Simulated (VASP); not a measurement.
# Bi₂Se₃, self-consistent run: which settings are enough?

Bi₂Se₃, sheet, 5 atoms in the cell. PBE; PAW potentials Se, Bi_d (PBE set). VASP 6.6.1. The cell is changed on purpose: last atom moved by 0.08 Å along z.

Wanted: energy within 2 meV/atom; forces within 0.01 eV/Å.

What the run is for: forces; Accuracy asked: standard.

POSCAR:
```
Bi2Se3
1.0
    4.1430000000      0.0000000000      0.0000000000
    2.0715000000      3.5879432479      0.0000000000
    0.0000000000      0.0000000000     22.9661842666
Se Bi
3 2
Direct
    0.0000000000      0.0000000000      0.5000000000
    0.3333333300      0.3333333300      0.6516617700
    0.6666666700      0.6666666700      0.3483382300
    0.3333333300      0.3333333300      0.4158773900
    0.6666666700      0.6666666700      0.5876060000
```

The series start from Plane-wave cutoff (eV): 320; k-point mesh: 6 × 6 × 1; Precision mode (PREC): Accurate; Electronic threshold (eV): 1e-6; Bands in all (NBANDS): 37; Aspherical gradient terms in the spheres (LASPH): yes; Electronic algorithm: ALGO=Normal; Density mixing: defaults; Delay and inner steps: defaults. Each series keeps the choices made before it, and each single choice may use up half of a tolerance.

## Plane-wave cutoff (eV)

| Plane-wave cutoff (eV) | Energy less reference (meV/atom) | Forces, largest deviation (eV/Å) | SCF iterations | Time (s) |
|---|---|---|---|---|
| 240 | 3.0 | 0.005 | 21 | 35 |
| 280 | 1.4 | 0.005 | 21 | 40 |
| 320 | 1.1 | 0.001 | 21 | 51 |
| 370 | 0.7 | 0.001 | 21 | 71 |
| 440 | -0.1 | 0.001 | 21 | 80 |
| 550 (reference) | 0.0 | 0.000 | 21 | 114 |

Chosen: 370, the loosest value from which every tighter one stays within half of the tolerance.

## k-point mesh

| k-point mesh | Energy less reference (meV/atom) | Forces, largest deviation (eV/Å) | SCF iterations | Time (s) |
|---|---|---|---|---|
| 2 × 2 × 1 | 159.6 | 0.848 | 22 | 33 |
| 3 × 3 × 1 | -0.3 | 0.266 | 21 | 41 |
| 4 × 4 × 1 | -3.0 | 0.058 | 21 | 59 |
| 5 × 5 × 1 | -0.6 | 0.060 | 21 | 52 |
| 6 × 6 × 1 | 1.4 | 0.041 | 21 | 71 |
| 8 × 8 × 1 | 0.9 | 0.009 | 21 | 92 |
| 10 × 10 × 1 (reference) | 0.0 | 0.000 | 21 | 130 |

Chosen: 10 × 10 × 1; the next looser run is off by more than half of the tolerance, so convergence isn't shown beyond this value.

## Precision mode (PREC)

| Precision mode (PREC) | Energy less reference (meV/atom) | Forces, largest deviation (eV/Å) | SCF iterations | Time (s) |
|---|---|---|---|---|
| Low | -1.1 | 0.001 | 20 | 60 |
| SingleN | -1.3 | 0.012 | 20 | 58 |
| Normal | -0.1 | 0.006 | 21 | 62 |
| Accurate (reference) | 0.0 | 0.000 | 21 | 130 |

Chosen: Accurate; the one before it in the list is off by more than half of the tolerance.

## Electronic threshold (eV)

| Electronic threshold (eV) | Energy less reference (meV/atom) | Forces, largest deviation (eV/Å) | SCF iterations | Time (s) |
|---|---|---|---|---|
| 0.001 | 0.1 | 0.043 | 10 | 64 |
| 0.0001 | 0.0 | 0.004 | 13 | 77 |
| 1e-5 | 0.0 | 0.000 | 19 | 126 |
| 1e-6 | 0.0 | 0.000 | 21 | 130 |
| 1e-7 | 0.0 | 0.000 | 22 | 142 |
| 1e-8 (reference) | 0.0 | 0.000 | 24 | 148 |

Chosen: 0.0001.

## Bands in all (NBANDS)

| Bands in all (NBANDS) | Energy less reference (meV/atom) | Forces, largest deviation (eV/Å) | SCF iterations | Time (s) |
|---|---|---|---|---|
| 25 | 0.0 | 0.006 | 12 | 52 |
| 26 | 0.0 | 0.003 | 12 | 54 |
| 28 | 0.0 | 0.005 | 13 | 58 |
| 30 | 0.0 | 0.006 | 12 | 63 |
| 37 | 0.0 | 0.001 | 13 | 77 |
| 50 (reference) | 0.0 | 0.000 | 13 | 100 |

Chosen: 37.

## Aspherical gradient terms in the spheres (LASPH)

| Aspherical gradient terms in the spheres (LASPH) | Energy less reference (meV/atom) | Forces, largest deviation (eV/Å) | SCF iterations | Time (s) |
|---|---|---|---|---|
| yes | 0.0 | 0.000 | 13 | 77 |
| no | 0.4 | 0.001 | 13 | 79 |

Chosen: yes; no other choice that stays within half of the tolerance saves 30 % of the time.

## Electronic algorithm

| Electronic algorithm | Energy less reference (meV/atom) | Forces, largest deviation (eV/Å) | SCF iterations | Time (s) |
|---|---|---|---|---|
| ALGO=Normal | 0.0 | 0.000 | 13 | 77 |
| ALGO=Fast | 0.0 | 0.010 | 11 | 74 |
| ALGO=VeryFast | 0.0 | 0.005 | 19 | 101 |
| ALGO=All ISEARCH=1 | 0.0 | 0.011 | 16 | 90 |
| ALGO=All ISEARCH=0 | 0.0 | 0.011 | 16 | 92 |
| ALGO=Damped TIME=0.4 | no result | no result | 120 | 406 |
| ALGO=Damped TIME=0.1 | 0.0 | 0.026 | 32 | 131 |

Chosen: ALGO=Normal.

## Density mixing

| Density mixing | Energy less reference (meV/atom) | Forces, largest deviation (eV/Å) | SCF iterations | Time (s) |
|---|---|---|---|---|
| defaults | 0.0 | 0.000 | 13 | 77 |
| AMIN=0.01 | 0.0 | 0.009 | 11 | 69 |
| AMIX=0.2 AMIN=0.01 | 0.0 | 0.006 | 13 | 82 |
| BMIX=3.0 AMIN=0.01 | 0.0 | 0.007 | 12 | 73 |
| AMIX=0.1 BMIX=0.0001 | 0.0 | 0.002 | 16 | 91 |
| BMIX=2.0 | 0.0 | 0.002 | 14 | 88 |
| AMIX=0.2 | 0.0 | 0.004 | 15 | 91 |
| AMIX=0.6 | 0.0 | 0.004 | 12 | 69 |

Chosen: defaults.

## Delay and inner steps

| Delay and inner steps | Energy less reference (meV/atom) | Forces, largest deviation (eV/Å) | SCF iterations | Time (s) |
|---|---|---|---|---|
| defaults | 0.0 | 0.000 | 13 | 77 |
| NELMDL=-2 | 0.1 | 0.003 | 12 | 69 |
| NELMDL=-8 | 0.0 | 0.000 | 16 | 86 |
| NELMDL=-12 | 0.0 | 0.000 | 20 | 99 |
| NRMM=2 | 0.0 | 0.001 | 13 | 73 |
| NRMM=6 | 0.0 | 0.000 | 13 | 80 |
| WEIMIN=0.001 | 0.0 | 0.000 | 13 | 84 |

Chosen: defaults.

## All choices together

| Input | Energy less reference (meV/atom) | Forces, largest deviation (eV/Å) | Time (s) |
|---|---|---|---|
| the program's defaults (naive) | -0.9 | 0.048 | 4.9 |
| chosen settings | 0.7 | 0.004 | 77 |
| reference settings throughout | 0.0 | 0.000 | 282 |

The chosen settings stay within the tolerance of the reference run, but the reference itself isn't shown to be converged in: k-point mesh.

## The input

INCAR:
```
SYSTEM = Bi2Se3
GGA = PE
LDIPOL = .TRUE.
IDIPOL = 3
DIPOL = 0.5 0.5 0.501
ISMEAR = 0
SIGMA = 0.03
LWAVE = .FALSE.
LCHARG = .FALSE.
ISIF = 0
PREC = Accurate
LASPH = .TRUE.
LREAL = .FALSE.
ALGO = Normal
EDIFF = 1E-4
NELM = 120
GGA_COMPAT = .FALSE.
ENCUT = 370
EFERMI = MIDGAP
NBANDS = 37
```

KPOINTS:
```
Automatic mesh
0
Gamma
  10 10 1
  0 0 0
```

Commands:
```
cat potpaw_PBE.64/Se/POTCAR potpaw_PBE.64/Bi_d/POTCAR > POTCAR
mpirun -np 1 vasp_std > vasp.out
```

The chosen input took VASP 6.6.1 77 s on 1 core (Intel Xeon Platinum 8559C (Emerald Rapids)), a shared host.

## An input that fails: too few electronic steps

The electronic loop stops at its limit of 5 steps.

Changes against the starting input:
```
- NELM = 120
+ NELM = 5
```
